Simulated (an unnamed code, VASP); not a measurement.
# Cross-check of H2CClF between VASP and the unnamed code

Aim: how closely do two programs agree when they are given the same cell, functional and k mesh? The cell is taken from a series of runs on this material, whose earlier steps may have relaxed, scaled, displaced or heated it; both programs get it as it stands.

Method: plane waves, with VASP 6.6.1 beside it; PBE, in the unnamed code.

## 1. The structure

The structure is monoclinic, space group P2_1 (No. 4). The conventional cell has a = 5.021 Å, b = 4.148 Å, c = 6.768 Å, α = 90.00°, β = 108.21°, γ = 90.00°. Nearest to Cl lie 1 C at 1.79 Å. Nearest to F lie 1 C at 1.37 Å. Nearest to C lie 2 H at 1.08 to 1.10 Å and 1 F at 1.37 Å and 1 Cl at 1.79 Å. H has 1 C at 1.08 Å nearest. Nearest to H lie 1 C at 1.10 Å. Farther neighbours and most contacts between anions are not listed.

Structure file:

```cif
data_structure
_symmetry_space_group_name_H-M 'P 1'
_symmetry_Int_Tables_number 1
_cell_length_a 5.0206
_cell_length_b 4.1477
_cell_length_c 6.7676
_cell_angle_alpha 90.000
_cell_angle_beta 108.205
_cell_angle_gamma 90.000
_cell_volume 133.87
loop_
_atom_site_label
_atom_site_type_symbol
_atom_site_fract_x
_atom_site_fract_y
_atom_site_fract_z
_atom_site_occupancy
Cl1 Cl 0.83010 0.50610 0.63390 1
Cl2 Cl 0.16990 0.00610 0.36610 1
F3 F 0.73720 0.45750 0.98600 1
F4 F 0.26280 0.95750 0.01400 1
C5 C 0.64940 0.63980 0.80840 1
C6 C 0.35060 0.13980 0.19160 1
H7 H 0.42800 0.60600 0.73500 1
H8 H 0.57200 0.10600 0.26500 1
H9 H 0.70800 0.89110 0.85000 1
H10 H 0.29200 0.39110 0.15000 1
```

## 2. VASP: dielectric response, PBE

The response to a field tests empty states and converges slowly with the mesh.

Lines of VASP's logs that name or quote its potential files are left out.

The input, INCAR:

```
SYSTEM = H2CClF
PREC = Accurate
ENCUT = 520
EDIFF = 1E-08
NELM = 120
ISMEAR = 0
SIGMA = 0.01
LREAL = .FALSE.
ALGO = Normal
GGA = PE
NBANDS = 30
LORBIT = 11
LWAVE = .FALSE.
LCHARG = .FALSE.
ISIF = 2
LEPSILON = .TRUE.
LASPH = .TRUE.
GGA_COMPAT = .FALSE.
EFERMI = MIDGAP
KPAR = 2
```

The input, POSCAR:

```
H2CClF
1.0
    5.0206000000      0.0000000000      0.0000000000
    0.0000000000      4.1477000000      0.0000000000
   -2.1143188253      0.0000000000      6.4288463713
Cl F C H
2 2 2 4
Direct
    0.8301000000      0.5061000000      0.6339000000
    0.1699000000      0.0061000000      0.3661000000
    0.7372000000      0.4575000000      0.9860000000
    0.2628000000      0.9575000000      0.0140000000
    0.6494000000      0.6398000000      0.8084000000
    0.3506000000      0.1398000000      0.1916000000
    0.4280000000      0.6060000000      0.7350000000
    0.5720000000      0.1060000000      0.2650000000
    0.7080000000      0.8911000000      0.8500000000
    0.2920000000      0.3911000000      0.1500000000
```

The input, KPOINTS:

```
Automatic mesh
0
Gamma
5 6 4
0 0 0
```

Potentials, in the order of the species: Cl, F, C and H (PBE family, release 64).

The run is started by

```
mpirun -np 2 vasp_std
```

Numbers of over 12 decimals in the logs are rounded to 6 here.

Log:

```text
[banner, memory and clock lines left out]
running    2 mpi-ranks, on    1 nodes
 distrk:  each k-point on    1 cores,    2 groups
 distr:  one band on    1 cores,    1 groups

 POSCAR found type information on POSCAR ClF C H
 POSCAR found :  4 types and      10 ions
 LDA part: xc-table for (Slater+PW92), standard interpolation
 POSCAR, INCAR and KPOINTS ok, starting setup
 FFT: planning ... GRIDC
 FFT: planning ... GRID_SOFT
 FFT: planning ... GRID
 WAVECAR not read
 entering main loop
       N       E                     dE             d eps       ncg     rms          rms(c)
DAV:   1     0.238949860893E+03    0.23895E+03   -0.19513E+04  2640   0.118E+03
DAV:   2    -0.288026284692E+02   -0.26775E+03   -0.26062E+03  3310   0.260E+02
DAV:   3    -0.473630320902E+02   -0.18560E+02   -0.18467E+02  3480   0.742E+01
DAV:   4    -0.475699632110E+02   -0.20693E+00   -0.20672E+00  3424   0.891E+00
DAV:   5    -0.475729923271E+02   -0.30291E-02   -0.30288E-02  3422   0.103E+00    0.162E+01
DAV:   6    -0.456915137864E+02    0.18815E+01   -0.22823E+00  3406   0.110E+01    0.809E+00
DAV:   7    -0.452844587476E+02    0.40706E+00   -0.90379E-01  3476   0.616E+00    0.328E+00
DAV:   8    -0.452732809693E+02    0.11178E-01   -0.15182E-01  3202   0.264E+00    0.124E+00
DAV:   9    -0.452733545792E+02   -0.73610E-04   -0.10307E-02  3200   0.811E-01    0.229E-01
DAV:  10    -0.452738602184E+02   -0.50564E-03   -0.23328E-03  3444   0.306E-01    0.707E-02
DAV:  11    -0.452738775043E+02   -0.17286E-04   -0.31986E-04  3274   0.138E-01    0.381E-02
DAV:  12    -0.452738759344E+02    0.15699E-05   -0.62109E-05  3310   0.638E-02    0.158E-02
DAV:  13    -0.452738968406E+02   -0.20906E-04   -0.23822E-05  2892   0.315E-02    0.466E-03
DAV:  14    -0.452738974263E+02   -0.58571E-06   -0.63959E-07  3514   0.485E-03    0.249E-03
DAV:  15    -0.452738976916E+02   -0.26531E-06   -0.62784E-07  2960   0.730E-03    0.128E-03
DAV:  16    -0.452738976402E+02    0.51427E-07   -0.10119E-07  3508   0.302E-03    0.473E-04
DAV:  17    -0.452738976478E+02   -0.75966E-08   -0.34140E-08  2994   0.119E-03
   1 F= -.45273898E+02 E0= -.45273898E+02  d E =0.000000E+00
 Linear response reoptimize wavefunctions to high precision
DAV:   1    -0.452738976525E+02   -0.47680E-08   -0.23435E-09  2338   0.422E-04
DAV:   2    -0.452738976526E+02   -0.29559E-10   -0.51112E-10  1812   0.130E-04
 Linear response G [H, r] |phi>, progress :
  Direction:   1
       N       E                     dE             d eps       ncg     rms
RMM:   1    -0.168764673710E+03   -0.16876E+03   -0.61680E+01  6790   0.887E+01
RMM:   2    -0.143918877508E+03    0.24846E+02   -0.14473E+01  4643   0.206E+01
RMM:   3    -0.144044995713E+03   -0.12612E+00   -0.24391E-01  4777   0.279E+00
RMM:   4    -0.144048446930E+03   -0.34512E-02   -0.57073E-03  5191   0.421E-01
RMM:   5    -0.144048572652E+03   -0.12572E-03   -0.15165E-04  5069   0.740E-02
RMM:   6    -0.144048582006E+03   -0.93539E-05    0.36676E-06  5248   0.142E-02
RMM:   7    -0.144048583331E+03   -0.13254E-05   -0.43704E-07  5248   0.325E-03
RMM:   8    -0.144048583553E+03   -0.22154E-06   -0.20317E-06  5053   0.120E-03
RMM:   9    -0.144048583588E+03   -0.35350E-07   -0.47066E-07  4599   0.822E-04
RMM:  10    -0.144048583550E+03    0.38503E-07    0.18525E-05  3905   0.762E-04
RMM:  11    -0.144048583595E+03   -0.45432E-07   -0.40684E-05  3555   0.760E-04
RMM:  12    -0.144048583588E+03    0.69276E-08    0.11469E-05  3501   0.756E-04
 Linear response G [H, r] |phi>, progress :
  Direction:   2
       N       E                     dE             d eps       ncg     rms
RMM:   1    -0.157693433236E+03   -0.15769E+03    0.65387E+01  6480   0.907E+01
RMM:   2    -0.143989945161E+03    0.13703E+02   -0.13427E+01  4684   0.199E+01
RMM:   3    -0.144113326298E+03   -0.12338E+00   -0.27328E-01  4840   0.279E+00
RMM:   4    -0.144116863504E+03   -0.35372E-02   -0.74035E-03  5101   0.441E-01
RMM:   5    -0.144116957650E+03   -0.94146E-04   -0.32132E-04  5040   0.804E-02
RMM:   6    -0.144116959393E+03   -0.17433E-05   -0.16381E-05  5136   0.149E-02
RMM:   7    -0.144116959356E+03    0.37167E-07   -0.41828E-06  5071   0.337E-03
RMM:   8    -0.144116959341E+03    0.14662E-07   -0.35870E-06  4951   0.114E-03
RMM:   9    -0.144116959322E+03    0.19109E-07   -0.46847E-06  4566   0.749E-04
RMM:  10    -0.144116959271E+03    0.50680E-07   -0.11668E-05  3748   0.683E-04
RMM:  11    -0.144116959270E+03    0.16772E-08   -0.11948E-05  3466   0.682E-04
RMM:  12    -0.144116959297E+03   -0.27538E-07   -0.72857E-06  3443   0.687E-04
 Linear response G [H, r] |phi>, progress :
  Direction:   3
       N       E                     dE             d eps       ncg     rms
RMM:   1    -0.176610311837E+03   -0.17661E+03   -0.87388E+01  7118   0.924E+01
RMM:   2    -0.142922686341E+03    0.33688E+02   -0.18321E+01  4772   0.238E+01
RMM:   3    -0.143067651621E+03   -0.14497E+00   -0.33730E-01  4818   0.317E+00
RMM:   4    -0.143073275928E+03   -0.56243E-02   -0.86738E-03  5154   0.493E-01
RMM:   5    -0.143073425425E+03   -0.14950E-03   -0.29098E-04  5079   0.881E-02
RMM:   6    -0.143073439611E+03   -0.14186E-04   -0.69664E-06  5191   0.169E-02
RMM:   7    -0.143073440278E+03   -0.66671E-06    0.21101E-06  5168   0.374E-03
RMM:   8    -0.143073440384E+03   -0.10631E-06    0.13870E-06  4985   0.115E-03
[...]
dielectric tensor                  component  1 :     2.594     0.004    -0.289
 Linear response to external field (no local field effect), progress :
  Direction:   2
       N       E                     dE             d eps       ncg     rms          rms(c)
RMM:   1    -0.499248733589E+00   -0.49925E+00   -0.12195E+00  5390   0.303E+00
RMM:   2    -0.505541882619E+00   -0.62931E-02   -0.15372E-02  4728   0.626E-01
RMM:   3    -0.505623512563E+00   -0.81630E-04   -0.26456E-04  4809   0.754E-02
RMM:   4    -0.505625521994E+00   -0.20094E-05   -0.85101E-06  4909   0.122E-02
RMM:   5    -0.505625614839E+00   -0.92845E-07   -0.33220E-07  4945   0.219E-03
RMM:   6    -0.505625618480E+00   -0.36413E-08   -0.27104E-08  4594   0.455E-04
 change of polarisation eV/A/(eV/A) component  2 :     0.003     1.011     0.000
 dielectric tensor                  component  2 :     0.004     2.367     0.000
 Linear response to external field (no local field effect), progress :
  Direction:   3
       N       E                     dE             d eps       ncg     rms          rms(c)
RMM:   1    -0.590899457426E+00   -0.59090E+00   -0.17519E+00  5542   0.347E+00
RMM:   2    -0.606949056805E+00   -0.16050E-01   -0.20678E-02  4768   0.722E-01
RMM:   3    -0.607163586300E+00   -0.21453E-03   -0.45733E-04  4839   0.925E-02
RMM:   4    -0.607169702431E+00   -0.61161E-05   -0.16267E-05  4961   0.164E-02
RMM:   5    -0.607169945048E+00   -0.24262E-06   -0.58033E-07  4843   0.300E-03
RMM:   6    -0.607169955000E+00   -0.99526E-08   -0.34886E-08  4707   0.631E-04
 change of polarisation eV/A/(eV/A) component  3 :    -0.214     0.000     1.214
 dielectric tensor                  component  3 :    -0.289     0.000     2.641
 Linear response to external field, progress :
  Direction:   1
       N       E                     dE             d eps       ncg     rms          rms(c)
RMM:   1    -0.574995953002E+00   -0.57500E+00   -0.16892E+00  7821   0.322E+00
RMM:   2    -0.589462294917E+00   -0.14466E-01   -0.18774E-02  6742   0.666E-01    0.233E+00
RMM:   3    -0.495498992095E+00    0.93963E-01   -0.13112E-01  6704   0.123E+00    0.104E+00
RMM:   4    -0.502346011917E+00   -0.68470E-02   -0.31813E-02  6869   0.669E-01    0.402E-01
RMM:   5    -0.518773876577E+00   -0.16428E-01   -0.37343E-03  6644   0.278E-01    0.967E-02
RMM:   6    -0.524320783239E+00   -0.55469E-02   -0.58853E-05  6773   0.757E-02    0.355E-02
RMM:   7    -0.526126192038E+00   -0.18054E-02   -0.22354E-05  6487   0.402E-02    0.136E-02
RMM:   8    -0.526211483308E+00   -0.85291E-04    0.66418E-05  7014   0.971E-03    0.390E-03
RMM:   9    -0.526326784208E+00   -0.11530E-03    0.75974E-09  6831   0.508E-03    0.161E-03
RMM:  10    -0.526314427156E+00    0.12357E-04   -0.16434E-06  6700   0.188E-03    0.370E-04
RMM:  11    -0.526313282194E+00    0.11450E-05   -0.51448E-07  7011   0.371E-04    0.236E-04
RMM:  12    -0.526306890031E+00    0.63922E-05   -0.63121E-07  6633   0.328E-04    0.500E-05
RMM:  13    -0.526306648900E+00    0.24113E-06    0.14675E-06  4543   0.707E-05    0.143E-05
RMM:  14    -0.526306298256E+00    0.35064E-06    0.43310E-07  4487   0.692E-05    0.365E-06
 change of polarisation eV/A/(eV/A) component  1 :     0.943     0.000    -0.133
 dielectric tensor                  component  1 :     2.274     0.000    -0.179
 Linear response to external field, progress :
  Direction:   2
       N       E                     dE             d eps       ncg     rms          rms(c)
RMM:   1    -0.499248733589E+00   -0.49925E+00   -0.12195E+00  5390   0.303E+00
RMM:   2    -0.505541883702E+00   -0.62932E-02   -0.15372E-02  4728   0.626E-01    0.176E+00
RMM:   3    -0.437879432653E+00    0.67662E-01   -0.12084E-01  4756   0.128E+00    0.800E-01
RMM:   4    -0.445690427664E+00   -0.78110E-02   -0.38058E-02  4756   0.719E-01    0.311E-01
RMM:   5    -0.458511343496E+00   -0.12821E-01   -0.24198E-03  4781   0.223E-01    0.137E-01
RMM:   6    -0.466980947411E+00   -0.84696E-02   -0.39643E-04  4619   0.102E-01    0.303E-02
RMM:   7    -0.468054661236E+00   -0.10737E-02   -0.13986E-05  4877   0.221E-02    0.149E-02
RMM:   8    -0.469156660238E+00   -0.11020E-02   -0.61720E-06  4468   0.168E-02    0.310E-03
RMM:   9    -0.469173736755E+00   -0.17077E-04    0.81789E-08  4949   0.236E-03    0.177E-03
RMM:  10    -0.469224588637E+00   -0.50852E-04   -0.11303E-06  4748   0.176E-03    0.301E-04
RMM:  11    -0.469224722136E+00   -0.13350E-06    0.38479E-08  4959   0.355E-04    0.124E-04
RMM:  12    -0.469227131351E+00   -0.24092E-05   -0.44337E-08  4460   0.215E-04    0.340E-05
RMM:  13    -0.469226343275E+00    0.78808E-06    0.12604E-08  3398   0.687E-05    0.190E-05
RMM:  14    -0.469225908813E+00    0.43446E-06   -0.13231E-08  3225   0.703E-05    0.414E-06
 change of polarisation eV/A/(eV/A) component  2 :     0.003     0.836     0.000
 dielectric tensor                  component  2 :     0.004     2.130     0.000
 Linear response to external field, progress :
  Direction:   3
       N       E                     dE             d eps       ncg     rms          rms(c)
RMM:   1    -0.590899457426E+00   -0.59090E+00   -0.17519E+00  7810   0.347E+00
RMM:   2    -0.606948634013E+00   -0.16049E-01   -0.20674E-02  6732   0.722E-01    0.230E+00
RMM:   3    -0.502010033792E+00    0.10494E+00   -0.26549E-01  6691   0.198E+00    0.987E-01
RMM:   4    -0.502830835667E+00   -0.82080E-03   -0.30501E-02  6849   0.648E-01    0.420E-01
RMM:   5    -0.517074473004E+00   -0.14244E-01   -0.67296E-03  6710   0.288E-01    0.133E-01
RMM:   6    -0.525000158473E+00   -0.79257E-02   -0.14687E-03  6738   0.117E-01    0.454E-02
RMM:   7    -0.527203050153E+00   -0.22029E-02   -0.84423E-04  6685   0.411E-02    0.197E-02
RMM:   8    -0.527871656311E+00   -0.66861E-03   -0.18754E-04  6610   0.210E-02    0.368E-03
RMM:   9    -0.527968679327E+00   -0.97023E-04   -0.48272E-05  7067   0.377E-03    0.212E-03
RMM:  10    -0.527955939347E+00    0.12740E-04   -0.81362E-06  6648   0.253E-03    0.535E-04
RMM:  11    -0.527957048143E+00   -0.11088E-05   -0.61992E-06  6963   0.452E-04    0.229E-04
RMM:  12    -0.527948490595E+00    0.85575E-05   -0.20756E-06  6597   0.459E-04    0.527E-05
RMM:  13    -0.527947619814E+00    0.87078E-06    0.56985E-07  5646   0.944E-05    0.219E-05
RMM:  14    -0.527947311116E+00    0.30870E-06    0.36863E-07  4889   0.718E-05    0.690E-06
 change of polarisation eV/A/(eV/A) component  3 :    -0.133    -0.000     0.950
 dielectric tensor                  component  3 :    -0.179    -0.000     2.284
 Born effective charges drift removed
```

Parts of OUTCAR (step 2):

```text
ion  position               nearest neighbor table
   1  0.830  0.506  0.634-   5 1.79
   2  0.170  0.006  0.366-   6 1.79
   3  0.737  0.458  0.986-   5 1.37
   4  0.263  0.958  0.014-   6 1.37
   5  0.649  0.640  0.808-   7 1.08   9 1.10   3 1.37   1 1.79
   6  0.351  0.140  0.192-   8 1.08  10 1.10   4 1.37   2 1.79
   7  0.428  0.606  0.735-   5 1.08
   8  0.572  0.106  0.265-   6 1.08
   9  0.708  0.891  0.850-   5 1.10
  10  0.292  0.391  0.150-   6 1.10

  LATTYP: Found a simple monoclinic cell.
 ALAT       =     5.0206000000
 B/A-ratio  =     0.8261363184
 C/A-ratio  =     1.3479663785
 COS(beta)  =    -0.3124178180

 Subroutine GETGRP returns: Found  2 space group operations
 (whereof  1 operations were pure point group operations)

The static configuration has the point symmetry C_1 .
 The point group associated with its full space group is C_2 .

 Found     44 irreducible k-points:

   k-points           NKPTS =     44   k-points in BZ     NKDIM =     44   number of bands    NBANDS=     30

   dimension x,y,z NGX =    40 NGY =   32 NGZ =   50
   dimension x,y,z NGXF=    80 NGYF=   64 NGZF=  100

   ENCUT  =  520.0 eV  38.22 Ry    6.18 a.u.   9.33  7.71 12.58*2*pi/ulx,y,z

   NELECT =      40.0000    total number of electrons

 k-points in reciprocal lattice and weights: Automatic mesh
   0.00000000  0.00000000  0.00000000       0.008
   0.20000000  0.00000000 -0.00000000       0.017
   0.40000000  0.00000000 -0.00000000       0.017
   0.00000000  0.16666667  0.00000000       0.017
   0.20000000  0.16666667 -0.00000000       0.033
   0.40000000  0.16666667 -0.00000000       0.033
   0.00000000  0.33333333  0.00000000       0.017
   0.20000000  0.33333333 -0.00000000       0.033
   0.40000000  0.33333333 -0.00000000       0.033
[...]
0.20000000  0.50000000  0.50000000       0.017
   0.40000000  0.50000000  0.50000000       0.017

 average (electrostatic) potential at core
       1 -95.7437       2 -95.7437       3 -80.7979       4 -80.7979       5 -56.4056
       6 -56.4056       7 -37.7298       8 -37.7298       9 -37.4949      10 -37.4949

  Total        1.5794510      1.4152325      2.6030433      0.0000000      0.0000000      0.5886785
  in kB       18.9025651     16.9372294     31.1527193      0.0000000      0.0000000      7.0451906
  external PRESSURE =      22.3308379 kB  Pullay stress =       0.0000000 kB

  energy-cutoff  :      520.00
  volume of cell :      133.87
      direct lattice vectors                 reciprocal lattice vectors
     5.020600000  0.000000000  0.000000000     0.199179381  0.000000000  0.065506110
     0.000000000  4.147700000  0.000000000     0.000000000  0.241097476  0.000000000
    -2.114318825  0.000000000  6.428846371     0.000000000  0.000000000  0.155548903

 POSITION                                       TOTAL-FORCE (eV/Angst)
 -----------------------------------------------------------------------------------
      2.82733      2.09915      4.07525        -0.092347      0.079502     -0.025351
      0.07895      0.02530      2.35360         0.092347      0.079502      0.025351
      1.61647      1.89757      6.33884        -0.063231     -0.441710      0.625240
      1.28981      3.97142      0.09000         0.063231     -0.441710     -0.625240
      1.55116      2.65370      5.19708         0.689293      0.535478     -0.199437
      1.35512      0.57985      1.23177        -0.689293      0.535478      0.199437
      0.59479      2.51351      4.72520        -0.517210     -0.121480     -0.313429
      2.31149      0.43966      1.70364         0.517210     -0.121480      0.313429
      1.75741      3.69602      5.46452         0.017595     -0.051791     -0.131947
      1.14887      1.62217      0.96433        -0.017595     -0.051791      0.131947
 -----------------------------------------------------------------------------------
    total drift:                               -0.000001     -0.001533      0.000001

 MACROSCOPIC STATIC DIELECTRIC TENSOR (including local field effects in DFT)
 ------------------------------------------------------
           2.273964     0.000000    -0.179388
           0.000000     2.130070     0.000000
          -0.179387     0.000000     2.284053
 ------------------------------------------------------

 PIEZOELECTRIC TENSOR (including local field effects)  for field in x, y, z        (C/m^2)
          XX          YY          ZZ          XY          YZ          ZX
  --------------------------------------------------------------------------------
  x     0.00000     0.00000     0.00000     0.03936    -0.06962     0.00000
  y     0.02965     0.03776     0.11482     0.00000     0.00000    -0.00993
  z     0.00000     0.00000     0.00000    -0.03294     0.18400     0.00000

 BORN EFFECTIVE CHARGES (including local field effects) (in |e|, cummulative output)
 ---------------------------------------------------------------------------------
 ion    1
    1    -0.52733     0.11652     0.24827
    2     0.04447    -0.21889    -0.02104
    3     0.34938    -0.13851    -0.52220
 ion    2
    1    -0.52733    -0.11652     0.24827
    2    -0.04447    -0.21889     0.02104
    3     0.34938     0.13851    -0.52220
 ion    3
    1    -0.36438    -0.10927     0.25310
    2     0.02516    -0.57147     0.31309
    3     0.02789     0.48976    -1.15439
 ion    4
    1    -0.36438     0.10927     0.25310
    2    -0.02516    -0.57147    -0.31309
    3     0.02789    -0.48976    -1.15439
 ion    5
    1     0.81843    -0.10180    -0.63725
    2    -0.18288     0.65957    -0.17774
    3    -0.45555    -0.28745     1.64216
 ion    6
    1     0.81843     0.10180    -0.63725
    2     0.18288     0.65957     0.17774
    3    -0.45555     0.28745     1.64216
 ion    7
    1     0.03532     0.00471     0.07821
    2     0.03185     0.07801    -0.01000
    3    -0.00233    -0.04080     0.01895
 ion    8
    1     0.03532    -0.00471     0.07821
    2    -0.03185     0.07801     0.01000
    3    -0.00233     0.04080     0.01895
 ion    9
    1     0.03796     0.02916     0.05766
    2     0.03437     0.05278    -0.06945
    3     0.08061     0.00266     0.01548
 ion   10
    1     0.03796    -0.02916     0.05766
    2    -0.03437     0.05278     0.06945
    3     0.08061    -0.00266     0.01548
```

(Part 1 of 2 ends here.)

[Lines on the potential files, build, host, timing and source positions are cut from VASP's logs without a mark.]

[Logs are printed without paths, hosts, clocks, repeated set-up lines and the standing remarks that a program may print on its own settings, such as how far it seeks lower states.]

[Hosts, paths, dates, database ids (printed as entryN), source tags and the programs' standing remarks are cut or masked in the printed files.]

[VASP runs that did not converge can be left out without a line of their own.]
